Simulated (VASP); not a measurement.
# Ti3Sn (Pm-3m) in VASP: a series of runs

The runs below take Ti3Sn through single point, with LDA, BLYP, PBEsol.

All numbers are computed with VASP 6.6.1; they aren't measurements. Logs are shortened: lines on timing, memory, paths and dates and some standing lists are left out, and cuts for length are marked.

## Step 1: The cell of the first run

The structure is cubic, space group Pm-3m (No. 221). The conventional cell has a = 4.157 Å, b = 4.157 Å, c = 4.157 Å, α = 90.00°, β = 90.00°, γ = 90.00°. Within 3.9 Å of Ti (site symmetry 4/mmm) lie 8 Ti at 2.94 Å and 4 Sn at 2.94 Å. Within 3.9 Å of Sn (site symmetry m-3m) lie 12 Ti at 2.94 Å.

## Step 2: Single point, LDA

INCAR

```
SYSTEM = Ti3Sn
PREC = Accurate
ENCUT = 520
EDIFF = 1E-6
ISMEAR = -1
SIGMA = 0.15
LREAL = .False.
LASPH = .True.
NELM = 80
ALGO = Normal
ISIF = 2
LWAVE = .False.
LCHARG = .True.
GGA = CA
LELF = .True.
LVHAR = .True.
NBANDS = 33
```

KPOINTS

```
Automatic mesh
0
Gamma
  6 6 6
  0 0 0
```

POSCAR

```
Ti3Sn
1.0
    4.1569288900      0.0000000000      0.0000000000
    0.0000000000      4.1569288900      0.0000000000
    0.0000000000      0.0000000000      4.1569288900
Ti Sn
3 1
Direct
    0.5000000000      0.5000000000      0.0000000000
    0.0000000000      0.5000000000      0.5000000000
    0.5000000000      0.0000000000      0.5000000000
    0.0000000000      0.0000000000      0.0000000000
```

Potentials or basis: VASP PAW LDA potentials, release 64 (Ti_sv, Sn_d).

Command:

```sh
> cat potpaw_LDA.64/Ti_sv/POTCAR potpaw_LDA.64/Sn_d/POTCAR > POTCAR
> mpirun -np 1 vasp_std > vasp.out
```

OUTCAR:

```text
SYSTEM = Ti3Sn
   PREC = Accurate
   ENCUT = 520
   EDIFF = 1E-6
   ISMEAR = -1
   LREAL = .False.
   LASPH = .True.
   NELM = 80
   ISIF = 2
   GGA = CA

 ion  position               nearest neighbor table
   1  0.500  0.500  0.000-   4 2.94   4 2.94   4 2.94   4 2.94
   2  0.000  0.500  0.500-   4 2.94   4 2.94   4 2.94   4 2.94
   3  0.500  0.000  0.500-   4 2.94   4 2.94   4 2.94   4 2.94
   4  0.000  0.000  0.000-   1 2.94   2 2.94   3 2.94   2 2.94   3 2.94   1 2.94   2 2.94   2 2.94
                             1 2.94   3 2.94   3 2.94   1 2.94

  LATTYP: Found a simple cubic cell.
 ALAT       =     4.1569288900

  Lattice vectors:

 A1 = (   4.1569288900,   0.0000000000,   0.0000000000)
 A2 = (   0.0000000000,   4.1569288900,   0.0000000000)
 A3 = (   0.0000000000,   0.0000000000,   4.1569288900)

Analysis of symmetry for initial positions (statically):
=====================================================================
 Subroutine PRICEL returns:
 Original cell was already a primitive cell.

 Routine SETGRP: Setting up the symmetry group for a
 simple cubic supercell.

 Subroutine GETGRP returns: Found 48 space group operations
 (whereof 48 operations were pure point group operations)
 out of a pool of 48 trial point group operations.

The static configuration has the point symmetry O_h .

Analysis of symmetry for dynamics (positions and initial velocities):
=====================================================================
 Subroutine PRICEL returns:
 Original cell was already a primitive cell.

 Routine SETGRP: Setting up the symmetry group for a
 simple cubic supercell.

 Subroutine GETGRP returns: Found 48 space group operations
 (whereof 48 operations were pure point group operations)
 out of a pool of 48 trial point group operations.

The dynamic configuration has the point symmetry O_h .

 Subroutine INISYM returns: Found 48 space group operations
 (whereof 48 operations are pure point group operations),
 and found     1 'primitive' translations

----------------------------------------------------------------------------------------

                                     Primitive cell

  volume of cell :      71.8320

  direct lattice vectors                    reciprocal lattice vectors
     4.156928890  0.000000000  0.000000000     0.240562210  0.000000000  0.000000000
     0.000000000  4.156928890  0.000000000     0.000000000  0.240562210  0.000000000
     0.000000000  0.000000000  4.156928890     0.000000000  0.000000000  0.240562210

  length of vectors
     4.156928890  4.156928890  4.156928890     0.240562210  0.240562210  0.240562210

  position of ions in fractional coordinates (direct lattice)
     0.500000000  0.500000000  0.000000000
     0.000000000  0.500000000  0.500000000
     0.500000000  0.000000000  0.500000000
     0.000000000  0.000000000  0.000000000

  ion indices of the primitive-cell ions
   primitive index   ion index
                 1           1
                 2           2
                 3           3
                 4           4

----------------------------------------------------------------------------------------

 KPOINTS: Automatic mesh

Automatic generation of k-mesh.
 Grid dimensions read from file:
 generate k-points for:    6    6    6

 Generating k-lattice:

  Cartesian coordinates                     Fractional coordinates (reciprocal lattice)
     0.040093702  0.000000000  0.000000000     0.166666667  0.000000000  0.000000000
     0.000000000  0.040093702  0.000000000     0.000000000  0.166666667  0.000000000
     0.000000000  0.000000000  0.040093702     0.000000000  0.000000000  0.166666667

  Length of vectors
     0.040093702  0.040093702  0.040093702

  Shift w.r.t. Gamma in fractional coordinates (k-lattice)
     0.000000000  0.000000000  0.000000000

 Subroutine IBZKPT returns following result:
 ===========================================

 Found     20 irreducible k-points:

 Following reciprocal coordinates:
            Coordinates               Weight
  0.000000  0.000000  0.000000      1.000000
  0.166667  0.000000  0.000000      6.000000
  0.333333  0.000000  0.000000      6.000000
  0.500000  0.000000  0.000000      3.000000
  0.166667  0.166667  0.000000     12.000000
  0.333333  0.166667  0.000000     24.000000
[... 12 lines left out ...]
  0.500000  0.500000  0.333333      6.000000
  0.500000  0.500000  0.500000      1.000000
   k-points           NKPTS =     20   k-points in BZ     NKDIM =     20   number of bands    NBANDS=     33
   number of dos      NEDOS =    301   number of ions     NIONS =      4
   total plane-waves  NPLWV =  32768
   dimension x,y,z NGX =    32 NGY =   32 NGZ =   32
   dimension x,y,z NGXF=    64 NGYF=   64 NGZF=   64
   ions per type =               3   1
   NGX,Y,Z   is equivalent  to a cutoff of  12.80, 12.80, 12.80 a.u.
   NGXF,Y,Z  is equivalent  to a cutoff of  25.60, 25.60, 25.60 a.u.
 SYSTEM =  Ti3Sn
   PREC   = accura    normal or accurate (medium, high low for compatibility)
   ISTART =      0    job   : 0-new  1-cont  2-samecut
   ICHARG =      2    charge: 1-file 2-atom 10-const
   ISPIN  =      1    spin polarized calculation?
   LNONCOLLINEAR =      F non collinear calculations
   LSORBIT =      F    spin-orbit coupling
   LASPH  =      T    aspherical Exc in radial PAW
   ENCUT  =  520.0 eV  38.22 Ry    6.18 a.u.   7.73  7.73  7.73*2*pi/ulx,y,z
   NELM   =     80;   NELMIN=  2; NELMDL= -5     # of ELM steps
   EDIFF  = 0.1E-05   stopping-criterion for ELM
   LREAL  =      F    real-space projection
   EDIFFG = 0.1E-04   stopping-criterion for IOM
   NSW    =      0    number of steps for IOM
   IBRION =     -1    ionic relax: 0-MD 1-quasi-New 2-CG
   NFREE  =      0    steps in history (QN), initial steepest desc. (CG)
   ISIF   =      2    stress and relaxation
   ISYM   =      2    0-nonsym 1-usesym 2-fastsym
   POTIM  = 0.5000    time-step for ionic-motion
   TEBEG  =    0.0;   TEEND  =   0.0 temperature during run
   PSTRESS=    0.0 pullay stress
   NELECT =      50.0000    total number of electrons
   NUPDOWN=      -1.0000    fix difference up-down
   EMIN   =  10.00;   EMAX   =-10.00  energy-range for DOS
   EFERMI =   0.00;   METHOD = LEGACY
   ISMEAR =    -1;   SIGMA  =   0.15  broadening in eV -4-tet -1-fermi 0-gaus
   EFERMI_NEDOS =   21; number of points for ismear=-14 and -15
   IALGO  =     38    algorithm
   IMIX   =      4    mixing-type and parameters
     AMIX     =   0.40;   BMIX     =  1.00
     AMIX_MAG =   1.60;   BMIX_MAG =  1.00
  volume/ion in A,a.u.               =      17.96       121.19
  Fermi-wavevector in a.u.,A,eV,Ry     =   1.450860  2.741728 28.640200  2.104995
  Thomas-Fermi vector in A             =   2.568424
   LORBIT       =      0    0 simple, 1 ext, 2 COOP (PROOUT), +10 PAW based schemes
   GGA     = CA    functional components
   LHFCALC =     F    Hartree Fock is set to
   AEXX    =    0.0000 exact exchange contribution
   IVDW    =     0    specifies the selected vdW correction
   LEPSILON=     F    determine dielectric tensor
   LRPA    =     F    only Hartree local field effects (RPA)
 non-spin polarized calculation
  energy-cutoff  :      520.00
  volume of cell :       71.83
 maximum number of plane-waves:      1956
 NGX is ok and might be reduce to    32
   NGX = 15   NGY = 15   NGZ = 15

 number of electron      49.9999975 magnetization

 Free energy of the ion-electron system (eV)
  ---------------------------------------------------
  ext. energy  EPLUGINS =         0.00000000
  ---------------------------------------------------
  free energy    TOTEN  =       -31.54985113 eV

  energy without entropy =      -31.10658322  energy(sigma->0) =      -31.32821718

 E-fermi :   9.1199     XC(G=0): -11.8934

 val. band max:        9.1152058538   @ k =   0.1667   0.1667   0.0000
 cond. band min:       9.2418070906   @ k =   0.3333   0.3333   0.1667
 fundamental gap:      0.1266012368
 Fermi energy:         9.1199219426

 k-point     1 :       0.0000    0.0000    0.0000
  band No.  band energies     occupation
      1     -46.9560      2.00000
      2     -46.8425      2.00000
      3     -46.8425      2.00000
      4     -23.7616      2.00000
      5     -23.7616      2.00000
      6     -23.7616      2.00000
[... 25 lines left out ...]
     32      11.8366      0.00000
     33      12.2995      0.00000

 k-point     2 :       0.1667    0.0000    0.0000
  band No.  band energies     occupation
      1     -46.9493      2.00000
      2     -46.8492      2.00000
      3     -46.8424      2.00000
      4     -23.7466      2.00000
      5     -23.7466      2.00000
      6     -23.7418      2.00000
[... 25 lines left out ...]
     32      11.8143      0.00000
     33      12.0789      0.00000

 k-point     3 :       0.3333    0.0000    0.0000
  band No.  band energies     occupation
      1     -46.9319      2.00000
      2     -46.8664      2.00000
      3     -46.8422      2.00000
      4     -23.7099      2.00000
      5     -23.7099      2.00000
      6     -23.6931      2.00000
[... 25 lines left out ...]
     32      11.3361      0.00000
     33      11.9082      0.00000

 k-point     4 :       0.5000    0.0000    0.0000
  band No.  band energies     occupation
      1     -46.9180      2.00000
      2     -46.8803      2.00000
      3     -46.8421      2.00000
      4     -23.6835      2.00000
      5     -23.6835      2.00000
      6     -23.6604      2.00000
[... 25 lines left out ...]
     32      10.8559      0.00002
     33      11.9061      0.00000

 k-point     5 :       0.1667    0.1667    0.0000
  band No.  band energies     occupation
      1     -46.9429      2.00000
      2     -46.8519      2.00000
      3     -46.8459      2.00000
      4     -23.7577      2.00000
      5     -23.7318      2.00000
      6     -23.7049      2.00000
[... 460 lines left out ...]
 k-point    18 :       0.5000    0.3333    0.3333
  band No.  band energies     occupation
      1     -46.8891      2.00000
      2     -46.8796      2.00000
      3     -46.8701      2.00000
      4     -23.7829      2.00000
      5     -23.7718      2.00000
      6     -23.7669      2.00000
[... 25 lines left out ...]
     32      11.0525      0.00001
     33      11.1632      0.00000

 k-point    19 :       0.5000    0.5000    0.3333
  band No.  band energies     occupation
      1     -46.8795      2.00000
      2     -46.8795      2.00000
      3     -46.8795      2.00000
      4     -23.8028      2.00000
      5     -23.7764      2.00000
      6     -23.7764      2.00000
[... 25 lines left out ...]
     32      11.0240      0.00001
     33      11.0596      0.00000

 k-point    20 :       0.5000    0.5000    0.5000
  band No.  band energies     occupation
      1     -46.8794      2.00000
      2     -46.8794      2.00000
      3     -46.8794      2.00000
      4     -23.8017      2.00000
      5     -23.8017      2.00000
      6     -23.8017      2.00000
[... 25 lines left out ...]
     32      11.0469      0.00001
     33      11.0469      0.00001

------------------------ aborting loop because EDIFF is reached ----------------------------------------

  FORCE on cell =-STRESS in cart. coord.  units (eV):
  Direction    XX          YY          ZZ          XY          YZ          ZX
  --------------------------------------------------------------------------------------
  -------------------------------------------------------------------------------------
  Total       -3.1593223     -3.1593223     -3.1593223      0.0000000      0.0000000      0.0000000
  in kB      -70.4671540    -70.4671540    -70.4671540      0.0000000      0.0000000      0.0000000
  external PRESSURE =     -70.4671540 kB  Pullay stress =       0.0000000 kB

 VOLUME and BASIS-vectors are now :
 -----------------------------------------------------------------------------
  energy-cutoff  :      520.00
  volume of cell :       71.83
      direct lattice vectors                 reciprocal lattice vectors
     4.156928890  0.000000000  0.000000000     0.240562210  0.000000000  0.000000000
     0.000000000  4.156928890  0.000000000     0.000000000  0.240562210  0.000000000
     0.000000000  0.000000000  4.156928890     0.000000000  0.000000000  0.240562210

 POSITION                                       TOTAL-FORCE (eV/Angst)
 -----------------------------------------------------------------------------------
      2.07846      2.07846      0.00000         0.000000      0.000000      0.000000
      0.00000      2.07846      2.07846         0.000000      0.000000      0.000000
      2.07846      0.00000      2.07846         0.000000      0.000000      0.000000
      0.00000      0.00000      0.00000         0.000000      0.000000      0.000000
 -----------------------------------------------------------------------------------
    total drift:                                0.000000     -0.000000     -0.000000

  FREE ENERGIE OF THE ION-ELECTRON SYSTEM (eV)
  ---------------------------------------------------
  free  energy   TOTEN  =       -31.5498511336 eV

  energy  without entropy=      -31.1065832229  energy(sigma->0) =      -31.32821718
```

Run time: 49 s. Hardware: 1 thread of Intel Xeon 8259CL, shared host; peak memory 0.18 GiB.

What came out:

```yaml
Free_energy: -31.5499 eV
Pressure: -7.0 GPa
Band_gap_on_the_k_mesh: zero (bands 25 and 26 overlap by 0.83 eV)
```

Levels at points of the mesh, in eV from the Fermi level:
```tsv
k point	band 22	band 23	band 24	band 25	band 26	band 27	band 28	band 29
(0.00, 0.00, 0.00)	-1.09	-1.09	-1.09	-0.33	-0.33	-0.33	1.52	1.52
(0.50, 0.00, 0.00)	-1.84	-0.67	-0.47	0.40	0.40	0.59	0.86	1.55
(0.50, 0.50, 0.00)	-1.50	-0.43	-0.33	-0.33	0.56	0.56	1.34	1.34
(0.50, 0.50, 0.50)	-1.92	-1.92	-1.92	0.50	0.50	0.50	0.69	1.55
```

Caveat: the cell stands under tension; spin-orbit coupling is left out, which moves the levels of the heavy elements.

(Continued in part 2 of 2.)
